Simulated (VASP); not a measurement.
# RbLuO2 (R-3m) in VASP: further runs

Runs on RbLuO2. Level: r2SCAN. Tasks: single point.

Everything below comes from runs of VASP 6.6.1. Logs are shortened: lines on timing, memory, paths and dates and some standing lists are left out, and cuts for length are marked.

## Step 1: The cell of the first run

It takes space group R-3m (No. 166, trigonal). The conventional cell has a = 3.275 Å, b = 3.275 Å, c = 18.586 Å, α = 90.00°, β = 90.00°, γ = 120.00°. Rb (site symmetry -3m) has 6 O at 2.73 Å and 6 Rb at 3.28 Å and 6 Lu at 3.63 Å within 3.7 Å. Within 2.9 Å of Lu (site symmetry -3m) lie 6 O at 2.20 Å. Within 3.0 Å of O (site symmetry 3m) lie 3 Lu at 2.20 Å and 3 Rb at 2.73 Å and 3 O at 2.94 Å.

## Step 2: Single point, r2SCAN

Contents of POSCAR:

```
RbLuO2
1.0
    1.6375385237      0.9454333075      6.1951819442
   -1.6375385237      0.9454333075      6.1951819442
    0.0000000000     -1.8908666150      6.1951819442
Rb Lu O
1 1 2
Direct
    0.0000000000      0.0000000000      0.0000000000
    0.5000000000      0.5000000000      0.5000000000
    0.2273293266      0.2273293266      0.2273293266
    0.7726706734      0.7726706734      0.7726706734
```

Contents of INCAR.step1:

```
  PREC = Accurate
  ENCUT = 520
  ISMEAR = 0
  SIGMA = 0.01
  LREAL = False
  LASPH = True
  NELM = 80
  NBANDS = 31
  GGA = PE
  ALGO = Normal
  EDIFF = 1E-4
  LWAVE = True
  LCHARG = False
```

Contents of INCAR.step2:

```
  PREC = Accurate
  ENCUT = 520
  EDIFF = 1E-6
  ISMEAR = 0
  SIGMA = 0.01
  LREAL = False
  LASPH = True
  NELM = 80
  ALGO = Normal
  ISIF = 2
  LWAVE = False
  LCHARG = False
  METAGGA = R2SCAN
  LMIXTAU = True
  NBANDS = 31
  ISTART = 1
```

Contents of KPOINTS:

```
Automatic mesh
0
Gamma
  8 8 8
```

Potentials or basis: VASP PAW PBE potentials, release 64 (Rb_sv, Lu, O).

Started as:

```
$ cat potpaw_PBE.64/Rb_sv/POTCAR potpaw_PBE.64/Lu/POTCAR potpaw_PBE.64/O/POTCAR > POTCAR
$ cp INCAR.step1 INCAR
$ mpirun -np 1 vasp_std > vasp.out
$ cp INCAR.step2 INCAR
$ mpirun -np 1 vasp_std > vasp.out
```

OUTCAR:

```text
PREC = Accurate
   ENCUT = 520
   EDIFF = 1E-6
   ISMEAR = 0
   LREAL = False
   LASPH = True
   NELM = 80
   ISIF = 2
   METAGGA = R2SCAN
   ISTART = 1

 ion  position               nearest neighbor table
   1  0.000  0.000  0.000-   4 2.73   4 2.73   3 2.73   3 2.73   4 2.73   3 2.73   2 3.63   2 3.63
                             2 3.63   2 3.63   2 3.63   2 3.63
   2  0.500  0.500  0.500-   3 2.20   3 2.20   4 2.20   4 2.20   3 2.20   4 2.20   1 3.63   1 3.63
                             1 3.63   1 3.63   1 3.63   1 3.63
   3  0.227  0.227  0.227-   2 2.20   2 2.20   2 2.20   1 2.73   1 2.73   1 2.73
   4  0.773  0.773  0.773-   2 2.20   2 2.20   2 2.20   1 2.73   1 2.73   1 2.73

  LATTYP: Found a trigonal (rhomboedric) cell.
 ALAT       =     6.4773185715
 COS(alpha) =     0.8721730188

  Lattice vectors:

 A1 = (   1.6375385237,   0.9454333075,   6.1951819442)
 A2 = (  -1.6375385237,   0.9454333075,   6.1951819442)
 A3 = (   0.0000000000,  -1.8908666150,   6.1951819442)

Analysis of symmetry for initial positions (statically):
=====================================================================
 Subroutine PRICEL returns:
 Original cell was already a primitive cell.

 Routine SETGRP: Setting up the symmetry group for a
 trigonal (rhombohedral) supercell.

 Subroutine GETGRP returns: Found 12 space group operations
 (whereof 12 operations were pure point group operations)
 out of a pool of 12 trial point group operations.

The static configuration has the point symmetry D_3d.

Analysis of symmetry for dynamics (positions and initial velocities):
=====================================================================
 Subroutine PRICEL returns:
 Original cell was already a primitive cell.

 Routine SETGRP: Setting up the symmetry group for a
 trigonal (rhombohedral) supercell.

 Subroutine GETGRP returns: Found 12 space group operations
 (whereof 12 operations were pure point group operations)
 out of a pool of 12 trial point group operations.

The dynamic configuration has the point symmetry D_3d.

 Subroutine INISYM returns: Found 12 space group operations
 (whereof 12 operations are pure point group operations),
 and found     1 'primitive' translations

----------------------------------------------------------------------------------------

                                     Primitive cell
[... 93 lines left out ...]
   ENCUT  =  520.0 eV  38.22 Ry    6.18 a.u.  12.04 12.04 12.04*2*pi/ulx,y,z
   NELM   =     80;   NELMIN=  2; NELMDL=  0     # of ELM steps
   EDIFF  = 0.1E-05   stopping-criterion for ELM
   LREAL  =      F    real-space projection
   EDIFFG = 0.1E-04   stopping-criterion for IOM
   NSW    =      0    number of steps for IOM
   IBRION =     -1    ionic relax: 0-MD 1-quasi-New 2-CG
   NFREE  =      0    steps in history (QN), initial steepest desc. (CG)
   ISIF   =      2    stress and relaxation
   ISYM   =      2    0-nonsym 1-usesym 2-fastsym
   POTIM  = 0.5000    time-step for ionic-motion
   TEBEG  =    0.0;   TEEND  =   0.0 temperature during run
   PSTRESS=    0.0 pullay stress
   NELECT =      46.0000    total number of electrons
   NUPDOWN=      -1.0000    fix difference up-down
   EMIN   =  10.00;   EMAX   =-10.00  energy-range for DOS
   EFERMI =   0.00;   METHOD = LEGACY
   ISMEAR =     0;   SIGMA  =   0.01  broadening in eV -4-tet -1-fermi 0-gaus
   EFERMI_NEDOS =   21; number of points for ismear=-14 and -15
   IALGO  =     38    algorithm
   IMIX   =      4    mixing-type and parameters
     AMIX     =   0.40;   BMIX     =  1.00
     AMIX_MAG =   1.60;   BMIX_MAG =  1.00
  volume/ion in A,a.u.               =      14.39        97.09
  Fermi-wavevector in a.u.,A,eV,Ry     =   1.519328  2.871114 31.407110  2.308357
  Thomas-Fermi vector in A             =   2.628329
   LORBIT       =      0    0 simple, 1 ext, 2 COOP (PROOUT), +10 PAW based schemes
   METAGGA = R2SCAN    functional components
   LHFCALC =     F    Hartree Fock is set to
   AEXX    =    0.0000 exact exchange contribution
   IVDW    =     0    specifies the selected vdW correction
   LEPSILON=     F    determine dielectric tensor
   LRPA    =     F    only Hartree local field effects (RPA)
 non-spin polarized calculation
 Gauss-broadening in eV      SIGMA  =   0.01
  energy-cutoff  :      520.00
  volume of cell :       57.55
 maximum number of plane-waves:      1567
   NGX = 23   NGY = 23   NGZ = 23

 number of electron      45.9999997 magnetization

 Free energy of the ion-electron system (eV)
  ---------------------------------------------------
  ext. energy  EPLUGINS =         0.00000000
  ---------------------------------------------------
  free energy    TOTEN  =       -75.39661903 eV

  energy without entropy =      -75.39661903  energy(sigma->0) =      -75.39661903

 E-fermi :   1.9619     XC(G=0): -11.9468

 val. band max:        1.8644381738   @ k =   0.0000   0.0000   0.0000
 cond. band min:       5.4853002975   @ k =   0.5000   0.5000   0.0000
 fundamental gap:      3.6208621237
 Fermi energy:         1.9619139747

 k-point     1 :       0.0000    0.0000    0.0000
  band No.  band energies     occupation
      1     -52.6950      2.00000
      2     -24.9807      2.00000
      3     -23.3040      2.00000
      4     -22.5148      2.00000
      5     -22.5148      2.00000
      6     -15.8468      2.00000
[... 805 lines left out ...]
     30      11.8102      0.00000
     31      12.8383      0.00000

 [... further k-points ...]

------------------------ aborting loop because EDIFF is reached ----------------------------------------

  FORCE on cell =-STRESS in cart. coord.  units (eV):
  Direction    XX          YY          ZZ          XY          YZ          ZX
  --------------------------------------------------------------------------------------
  -------------------------------------------------------------------------------------
  Total        5.9300641      5.9300641      5.7805400      0.0000000     -0.0000000      0.0000000
  in kB      165.0981594    165.0981595    160.9352761      0.0000000     -0.0000000      0.0000000
  external PRESSURE =     163.7105317 kB  Pullay stress =       0.0000000 kB

 VOLUME and BASIS-vectors are now :
 -----------------------------------------------------------------------------
  energy-cutoff  :      520.00
  volume of cell :       57.55
      direct lattice vectors                 reciprocal lattice vectors
     1.637538524  0.945433307  6.195181944     0.305336328  0.176286011  0.053805253
    -1.637538524  0.945433307  6.195181944    -0.305336328  0.176286011  0.053805253
     0.000000000 -1.890866615  6.195181944     0.000000000 -0.352572022  0.053805253

 POSITION                                       TOTAL-FORCE (eV/Angst)
 -----------------------------------------------------------------------------------
      0.00000      0.00000      0.00000         0.000000      0.000000      0.000000
      0.00000      0.00000      9.29277        -0.000000     -0.000000      0.000000
      0.00000      0.00000      4.22504         0.000000      0.000000      0.111656
      0.00000      0.00000     14.36051         0.000000     -0.000000     -0.111656
 -----------------------------------------------------------------------------------
    total drift:                                0.000000      0.000000     -0.000000

  FREE ENERGIE OF THE ION-ELECTRON SYSTEM (eV)
  ---------------------------------------------------
  free  energy   TOTEN  =       -75.3966190272 eV

  energy  without entropy=      -75.3966190272  energy(sigma->0) =      -75.39661903
```

OUTCAR.step1:

```text
PREC = Accurate
   ENCUT = 520
   ISMEAR = 0
   LREAL = False
   LASPH = True
[... 1046 lines left out ...]
      0.00000      0.00000      0.00000         0.000000      0.000000      0.000000
      0.00000      0.00000      9.29277         0.000000     -0.000000     -0.000000
      0.00000      0.00000      4.22504         0.000000      0.000000      0.269499
      0.00000      0.00000     14.36051         0.000000      0.000000     -0.269499
 -----------------------------------------------------------------------------------
    total drift:                                0.000000      0.000000     -0.000000

  FREE ENERGIE OF THE ION-ELECTRON SYSTEM (eV)
  ---------------------------------------------------
  free  energy   TOTEN  =       -25.5215386695 eV

  energy  without entropy=      -25.5215386695  energy(sigma->0) =      -25.52153867
```

Wall time 21 min (1 thread of Intel Xeon Platinum 8488C (Sapphire Rapids), shared host); peak memory 0.47 GiB.

What came out:

```
Free energy            : -75.3966 eV
Pressure               : 16.4 GPa
Largest force          : 0.112 eV/Å
Band gap on the k mesh : 3.62 eV (least direct gap 3.93 eV)
```

Forces on the atoms (eV/Å):
```
Rb   0.000  0.000  0.000
Lu   0.000  0.000  0.000
O    0.000  0.000  0.112
O    0.000  0.000 -0.112
```

Levels at points of the mesh, in eV from the valence-band top:
```
           k point  band 21  band 22  band 23  band 24  band 25  band 26
(0.00, 0.00, 0.00)    -0.01     0.00     0.00     4.98     5.89     6.89
(0.50, 0.00, 0.00)    -1.50    -0.72    -0.58     4.99     5.17     8.30
(0.50, 0.50, 0.00)    -1.31    -0.43    -0.31     3.62     6.97     8.00
(0.50, 0.50, 0.50)    -0.49    -0.09    -0.09     5.44     6.56     7.15
```

Caveat: the cell stands under pressure; the PAW data sets were made with another functional, which shifts forces and pressure a little; spin-orbit coupling is left out, which moves the levels of the heavy elements. A k mesh can miss the band edges.

## Step 3: Single point, r2SCAN

This run uses another cell than the first one, of 14.88 Å³/atom.

Contents of POSCAR:

```
RbLuO2
1.0
    1.6552039594      0.9556324515      6.2719272819
   -1.6552039594      0.9556324515      6.2719272819
    0.0000000000     -1.9112649031      6.2719272819
Rb Lu O
1 1 2
Direct
    0.0000000000      0.0000000000      0.0000000000
    0.5000000000      0.5000000000      0.5000000000
    0.2266111892      0.2266111892      0.2266111892
    0.7733888108      0.7733888108      0.7733888108
```

Contents of INCAR.step1:

```
PREC = Accurate ; ENCUT = 520
ISMEAR = 0 ; SIGMA = 0.01
LREAL = F ; LASPH = T
NELM = 60 ; NBANDS = 31
GGA = PE ; ALGO = Normal
EDIFF = 1E-4 ; LWAVE = T
LCHARG = F
```

Contents of INCAR.step2:

```
PREC = Accurate ; ENCUT = 520
EDIFF = 1E-6 ; ISMEAR = 0
SIGMA = 0.01 ; LREAL = F
LASPH = T ; NELM = 60
ALGO = Normal ; ISIF = 2
LWAVE = F ; LCHARG = T
METAGGA = R2SCAN ; LMIXTAU = T
LELF = T ; LVHAR = T
NBANDS = 31 ; ISTART = 1
```

KPOINTS is that of step 2.

Potentials or basis: VASP PAW PBE potentials, release 64 (Rb_sv, Lu, O).

Started as:

```
$ cat potpaw_PBE.64/Rb_sv/POTCAR potpaw_PBE.64/Lu/POTCAR potpaw_PBE.64/O/POTCAR > POTCAR
$ cp INCAR.step1 INCAR
$ mpirun -np 1 vasp_std > vasp.out
$ cp INCAR.step2 INCAR
$ mpirun -np 1 vasp_std > vasp.out
```

OUTCAR:

```text
PREC = Accurate
   ENCUT = 520
   EDIFF = 1E-6
   ISMEAR = 0
   LREAL = F
   LASPH = T
   NELM = 60
   ISIF = 2
   METAGGA = R2SCAN
   ISTART = 1

 ion  position               nearest neighbor table
   1  0.000  0.000  0.000-   4 2.77   4 2.77   3 2.77   3 2.77   4 2.77   3 2.77   2 3.67   2 3.67
                             2 3.67   2 3.67   2 3.67   2 3.67
   2  0.500  0.500  0.500-   3 2.22   3 2.22   4 2.22   4 2.22   3 2.22   4 2.22   1 3.67   1 3.67
                             1 3.67   1 3.67   1 3.67   1 3.67
   3  0.227  0.227  0.227-   2 2.22   2 2.22   2 2.22   1 2.77   1 2.77   1 2.77
   4  0.773  0.773  0.773-   2 2.22   2 2.22   2 2.22   1 2.77   1 2.77   1 2.77

  LATTYP: Found a trigonal (rhomboedric) cell.
 ALAT       =     6.5566763958
 COS(alpha) =     0.8725424608

  Lattice vectors:

 A1 = (   1.6552039594,   0.9556324515,   6.2719272819)
 A2 = (  -1.6552039594,   0.9556324515,   6.2719272819)
 A3 = (   0.0000000000,  -1.9112649031,   6.2719272819)

Analysis of symmetry for initial positions (statically):
=====================================================================
 Subroutine PRICEL returns:
 Original cell was already a primitive cell.
[... 176 lines left out ...]

 val. band max:        1.6502730398   @ k =   0.0000   0.0000   0.0000
 cond. band min:       5.3411748559   @ k =   0.5000   0.5000   0.0000
 fundamental gap:      3.6909018161
 Fermi energy:         1.7656287079

 k-point     1 :       0.0000    0.0000    0.0000
  band No.  band energies     occupation
      1     -52.9476      2.00000
      2     -25.2300      2.00000
      3     -23.4962      2.00000
      4     -22.7743      2.00000
      5     -22.7743      2.00000
      6     -15.9281      2.00000
[... 805 lines left out ...]
     30      11.3357      0.00000
     31      12.5113      0.00000

 [... further k-points ...]

------------------------ aborting loop because EDIFF is reached ----------------------------------------

  FORCE on cell =-STRESS in cart. coord.  units (eV):
  Direction    XX          YY          ZZ          XY          YZ          ZX
  --------------------------------------------------------------------------------------
  -------------------------------------------------------------------------------------
  Total        4.2285756      4.2285756      4.0837453      0.0000000     -0.0000000      0.0000000
  in kB      113.8177543    113.8177543    109.9194531      0.0000000     -0.0000000      0.0000000
  external PRESSURE =     112.5183206 kB  Pullay stress =       0.0000000 kB

 VOLUME and BASIS-vectors are now :
 -----------------------------------------------------------------------------
  energy-cutoff  :      520.00
  volume of cell :       59.52
      direct lattice vectors                 reciprocal lattice vectors
     1.655203959  0.955632451  6.271927282     0.302077576  0.174404570  0.053146875
    -1.655203959  0.955632451  6.271927282    -0.302077576  0.174404570  0.053146875
     0.000000000 -1.911264903  6.271927282     0.000000000 -0.348809140  0.053146875

 POSITION                                       TOTAL-FORCE (eV/Angst)
 -----------------------------------------------------------------------------------
      0.00000      0.00000      0.00000         0.000000     -0.000000      0.000000
      0.00000     -0.00000      9.40789         0.000000     -0.000000      0.000000
      0.00000     -0.00000      4.26387         0.000000     -0.000000      0.102882
      0.00000     -0.00000     14.55192         0.000000      0.000000     -0.102882
 -----------------------------------------------------------------------------------
    total drift:                                0.000000      0.000000      0.000000

  FREE ENERGIE OF THE ION-ELECTRON SYSTEM (eV)
  ---------------------------------------------------
  free  energy   TOTEN  =       -75.5669850318 eV

  energy  without entropy=      -75.5669850318  energy(sigma->0) =      -75.56698503
```

OUTCAR.step1:

```text
PREC = Accurate
   ENCUT = 520
   ISMEAR = 0
   LREAL = F
[... 1048 lines left out ...]
      0.00000      0.00000      0.00000         0.000000     -0.000000      0.000000
      0.00000     -0.00000      9.40789        -0.000000      0.000000      0.000000
      0.00000     -0.00000      4.26387         0.000000     -0.000000      0.252300
      0.00000     -0.00000     14.55192         0.000000      0.000000     -0.252300
 -----------------------------------------------------------------------------------
    total drift:                                0.000000      0.000000      0.000000

  FREE ENERGIE OF THE ION-ELECTRON SYSTEM (eV)
  ---------------------------------------------------
  free  energy   TOTEN  =       -25.7187640652 eV

  energy  without entropy=      -25.7187640652  energy(sigma->0) =      -25.71876407
```

Run time: 33 min. Hardware: 1 thread of Intel Xeon Platinum 8488C (Sapphire Rapids), shared host; peak memory 0.49 GiB.

What came out:

* Free energy: -75.5670 eV
* Pressure: 11.3 GPa
* Largest force: 0.103 eV/Å
* Band gap on the k mesh: 3.69 eV (least direct gap 4.00 eV)

Forces in eV/Å, atoms in the order of the input:
```
Rb   0.000  0.000  0.000
Lu   0.000  0.000  0.000
O    0.000  0.000  0.103
O    0.000  0.000 -0.103
```

Levels at points of the mesh, in eV from the valence-band top:
| k point | band 20 | band 21 | band 22 | band 23 | band 24 | band 25 | band 26 | band 27 |
| --- | --- | --- | --- | --- | --- | --- | --- | --- |
| (0.00, 0.00, 0.00) | -1.50 | -0.03 | 0.00 | 0.00 | 4.74 | 5.83 | 6.89 | 6.89 |
| (0.50, 0.00, 0.00) | -1.54 | -1.53 | -0.71 | -0.59 | 4.96 | 5.23 | 8.15 | 8.39 |
| (0.50, 0.50, 0.00) | -1.58 | -1.33 | -0.45 | -0.31 | 3.69 | 6.89 | 7.82 | 9.34 |
| (0.50, 0.50, 0.50) | -1.50 | -0.52 | -0.08 | -0.08 | 5.28 | 6.40 | 7.13 | 7.13 |

Caveat: the cell stands under pressure; the PAW data sets were made with another functional, which shifts forces and pressure a little; spin-orbit coupling is left out, which moves the levels of the heavy elements.
